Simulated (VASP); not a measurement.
# LaYC2I2 (Cm) in VASP: single point with PBE

Aim: the single point of LaYC2I2 with PBE.

Everything below comes from runs of VASP 6.6.1. Logs are shortened: lines on timing, memory, paths and dates and some standing lists are left out, and cuts for length are marked.

## Step 1: The cell of the first run

It takes space group Cm (No. 8, monoclinic). The conventional cell has a = 7.526 Å, b = 4.033 Å, c = 11.477 Å, α = 90.00°, β = 93.10°, γ = 90.00°. Within 3.6 Å of La (site symmetry m) lie 5 C at 2.51 to 2.87 Å and 3 I at 3.26 to 3.36 Å and 1 Y at 3.52 Å. I (site symmetry m) has 3 Y at 3.13 to 3.29 Å and 4 C at 3.79 to 4.18 Å and 6 I at 4.03 to 4.27 Å within 4.3 Å. I (site symmetry m) has 3 La at 3.26 to 3.36 Å and 6 I at 4.03 to 4.27 Å and 4 C at 4.14 to 4.51 Å within 4.6 Å. Within 3.3 Å of Y (site symmetry m) lie 5 C at 2.36 to 2.78 Å and 3 I at 3.13 to 3.29 Å. Within 1.8 Å of C (site symmetry m) lie 1 C at 1.32 Å. Within 1.8 Å of C (site symmetry m) lie 1 C at 1.32 Å.

## Step 2: Single point, PBE

The input, INCAR:

```
SYSTEM = LaYC2I2
PREC = Accurate
ENCUT = 520
EDIFF = 1E-6
ISMEAR = -1
SIGMA = 0.05
LREAL = .False.
LASPH = .True.
NELM = 80
ALGO = Normal
ISIF = 2
LWAVE = .False.
LCHARG = .True.
GGA = PE
LELF = .True.
LVHAR = .True.
NBANDS = 31
```

The input, KPOINTS:

```
regular mesh
0
Gamma
  6 6 2
  0 0 0
```

The input, POSCAR:

```
LaYC2I2
1.0
    3.7631959133     -2.0165675502     -0.0088977613
    3.7631959133      2.0165675502     -0.0088977613
   -0.5936737498      0.0000000000     11.4616844498
La I Y C
1 2 1 2
Direct
    0.8551773334      0.8551773334      0.8734673582
    0.8233839963      0.8233839963      0.3038032080
    0.1727285356      0.1727285356      0.6790938977
    0.1476570323      0.1476570323      0.1233707568
    0.5768204739      0.5768204739      0.9841297109
    0.4242326285      0.4242326285      0.0361350685
```

Potentials or basis: VASP PAW PBE potentials, release 64 (La, I, Y_sv, C).

Launch:

```
$ cat potpaw_PBE.64/La/POTCAR potpaw_PBE.64/I/POTCAR potpaw_PBE.64/Y_sv/POTCAR potpaw_PBE.64/C/POTCAR > POTCAR
$ mpirun -np 1 vasp_std > vasp.out
```

OUTCAR:

```text
SYSTEM = LaYC2I2
   PREC = Accurate
   ENCUT = 520
   EDIFF = 1E-6
   ISMEAR = -1
   LREAL = .False.
   LASPH = .True.
   NELM = 80
   ISIF = 2
   GGA = PE

 ion  position               nearest neighbor table
   1  0.855  0.855  0.873-   5 2.51   6 2.78   6 2.78   5 2.87   5 2.87   3 3.26   3 3.26   3 3.36
                             4 3.52   4 3.90   4 3.90
   2  0.823  0.823  0.304-   4 3.13   4 3.13   4 3.29
   3  0.173  0.173  0.679-   1 3.26   1 3.26   1 3.36
   4  0.148  0.148  0.123-   6 2.36   5 2.61   5 2.61   6 2.78   6 2.78   2 3.13   2 3.13   2 3.29
                             1 3.52   1 3.90   1 3.90
   5  0.577  0.577  0.984-   6 1.32   1 2.51   4 2.61   4 2.61   1 2.87   1 2.87
   6  0.424  0.424  0.036-   5 1.32   4 2.36   4 2.78   4 2.78   1 2.78   1 2.78

  LATTYP: Found a base centered monoclinic cell.
 ALAT       =     7.5264128646
 B/A-ratio  =     0.5358641856
 C/A-ratio  =     1.5249029562
 COS(beta)  =    -0.0540881366

  Lattice vectors:

 A1 = (   3.7631959133,  -2.0165675502,  -0.0088977613)
 A2 = (   3.7631959133,   2.0165675502,  -0.0088977613)
 A3 = (  -0.5936737498,   0.0000000000,  11.4616844498)

Analysis of symmetry for initial positions (statically):
=====================================================================
 Subroutine PRICEL returns:
 Original cell was already a primitive cell.

 Routine SETGRP: Setting up the symmetry group for a
 base centered monoclinic supercell.

 Subroutine GETGRP returns: Found  2 space group operations
 (whereof  2 operations were pure point group operations)
 out of a pool of  4 trial point group operations.

The static configuration has the point symmetry C_1h.

Analysis of symmetry for dynamics (positions and initial velocities):
=====================================================================
 Subroutine PRICEL returns:
 Original cell was already a primitive cell.

 Routine SETGRP: Setting up the symmetry group for a
 base centered monoclinic supercell.

 Subroutine GETGRP returns: Found  2 space group operations
 (whereof  2 operations were pure point group operations)
 out of a pool of  4 trial point group operations.

The dynamic configuration has the point symmetry C_1h.

 Subroutine INISYM returns: Found  2 space group operations
 (whereof  2 operations are pure point group operations),
 and found     1 'primitive' translations

[... 104 lines left out ...]
   EDIFFG = 0.1E-04   stopping-criterion for IOM
   NSW    =      0    number of steps for IOM
   IBRION =     -1    ionic relax: 0-MD 1-quasi-New 2-CG
   NFREE  =      0    steps in history (QN), initial steepest desc. (CG)
   ISIF   =      2    stress and relaxation
   ISYM   =      2    0-nonsym 1-usesym 2-fastsym
   POTIM  = 0.5000    time-step for ionic-motion
   TEBEG  =    0.0;   TEEND  =   0.0 temperature during run
   PSTRESS=    0.0 pullay stress
   NELECT =      44.0000    total number of electrons
   NUPDOWN=      -1.0000    fix difference up-down
   EMIN   =  10.00;   EMAX   =-10.00  energy-range for DOS
   EFERMI =   0.00;   METHOD = LEGACY
   ISMEAR =    -1;   SIGMA  =   0.05  broadening in eV -4-tet -1-fermi 0-gaus
   EFERMI_NEDOS =   21; number of points for ismear=-14 and -15
   IALGO  =     38    algorithm
   IMIX   =      4    mixing-type and parameters
     AMIX     =   0.40;   BMIX     =  1.00
     AMIX_MAG =   1.60;   BMIX_MAG =  1.00
  volume/ion in A,a.u.               =      28.99       195.63
  Fermi-wavevector in a.u.,A,eV,Ry     =   1.035366  1.956559 14.585225  1.071984
  Thomas-Fermi vector in A             =   2.169706
   LORBIT       =      0    0 simple, 1 ext, 2 COOP (PROOUT), +10 PAW based schemes
   GGA     = PE    functional components
   LHFCALC =     F    Hartree Fock is set to
   AEXX    =    0.0000 exact exchange contribution
   IVDW    =     0    specifies the selected vdW correction
   LEPSILON=     F    determine dielectric tensor
   LRPA    =     F    only Hartree local field effects (RPA)
 non-spin polarized calculation
  energy-cutoff  :      520.00
  volume of cell :      173.94
 maximum number of plane-waves:      4730
   NGX = 15   NGY = 15   NGZ = 43

 number of electron      43.9999999 magnetization

 Free energy of the ion-electron system (eV)
  ---------------------------------------------------
  ext. energy  EPLUGINS =         0.00000000
  ---------------------------------------------------
  free energy    TOTEN  =       -38.17216141 eV

  energy without entropy =      -38.15050560  energy(sigma->0) =      -38.16133350

 E-fermi :   4.5327     XC(G=0):  -8.5992

 val. band max:        4.5140600870   @ k =   0.5000   0.3333   0.5000
 cond. band min:       4.5385296859   @ k =   0.1667   0.1667   0.5000
 fundamental gap:      0.0244695990
 Fermi energy:         4.5326702820

 k-point     1 :       0.0000    0.0000    0.0000
  band No.  band energies     occupation
      1     -38.4026      2.00000
      2     -28.2068      2.00000
      3     -18.5150      2.00000
      4     -18.3826      2.00000
      5     -18.3207      2.00000
      6     -12.4713      2.00000
[... 805 lines left out ...]
     30       6.9334      0.00000
     31       7.2642      0.00000

 [... further k-points ...]

------------------------ aborting loop because EDIFF is reached ----------------------------------------

  FORCE on cell =-STRESS in cart. coord.  units (eV):
  Direction    XX          YY          ZZ          XY          YZ          ZX
  --------------------------------------------------------------------------------------
  -------------------------------------------------------------------------------------
  Total        0.0565790     -0.1041664     -0.0121993      0.0000000      0.0000000      0.0969869
  in kB        0.5211597     -0.9594966     -0.1123704      0.0000000      0.0000000      0.8933645
  external PRESSURE =      -0.1835691 kB  Pullay stress =       0.0000000 kB

 VOLUME and BASIS-vectors are now :
 -----------------------------------------------------------------------------
  energy-cutoff  :      520.00
  volume of cell :      173.94
      direct lattice vectors                 reciprocal lattice vectors
     3.763195913 -2.016567550 -0.008897761     0.132882064 -0.247946071  0.006882810
     3.763195913  2.016567550 -0.008897761     0.132882064  0.247946071  0.006882810
    -0.593673750  0.000000000 11.461684450     0.000206314  0.000000000  0.087257897

 POSITION                                       TOTAL-FORCE (eV/Angst)
 -----------------------------------------------------------------------------------
      5.91785      0.00000      9.99619        -0.036251      0.000000     -0.049153
      6.01675      0.00000      3.46744         0.013384      0.000000     -0.025356
      0.89686      0.00000      7.78049        -0.005507      0.000000      0.022758
      1.03808      0.00000      1.41141         0.022642      0.000000      0.047779
      3.75712      0.00000     11.26952         0.096309      0.000000     -0.001493
      3.17149      0.00000      0.40662        -0.090577      0.000000      0.005464
 -----------------------------------------------------------------------------------
    total drift:                               -0.000526     -0.000000      0.001145

  FREE ENERGIE OF THE ION-ELECTRON SYSTEM (eV)
  ---------------------------------------------------
  free  energy   TOTEN  =       -38.1721614114 eV

  energy  without entropy=      -38.1505055977  energy(sigma->0) =      -38.16133350
```

Wall time 2.6 min (1 thread of AMD EPYC 7R43 (Zen 3), shared host); peak memory 0.39 GiB.

What came out:

| Property | Result |
| --- | --- |
| Free energy | -38.1722 eV |
| Pressure | 0.0 GPa |
| Largest force | 0.096 eV/Å |
| Band gap on the k mesh | zero (bands 22 and 23 overlap by 0.25 eV) |

Forces on the atoms (eV/Å):
```
La  -0.036  0.000 -0.049
I    0.013  0.000 -0.025
I   -0.006  0.000  0.023
Y    0.023  0.000  0.048
C    0.096  0.000 -0.001
C   -0.091  0.000  0.005
```

Stress tensor (GPa, compression positive):
```
 0.05  0.00  0.09
 0.00 -0.10  0.00
 0.09  0.00 -0.01
```

Caveat: spin-orbit coupling is left out, which moves the levels of the heavy elements.
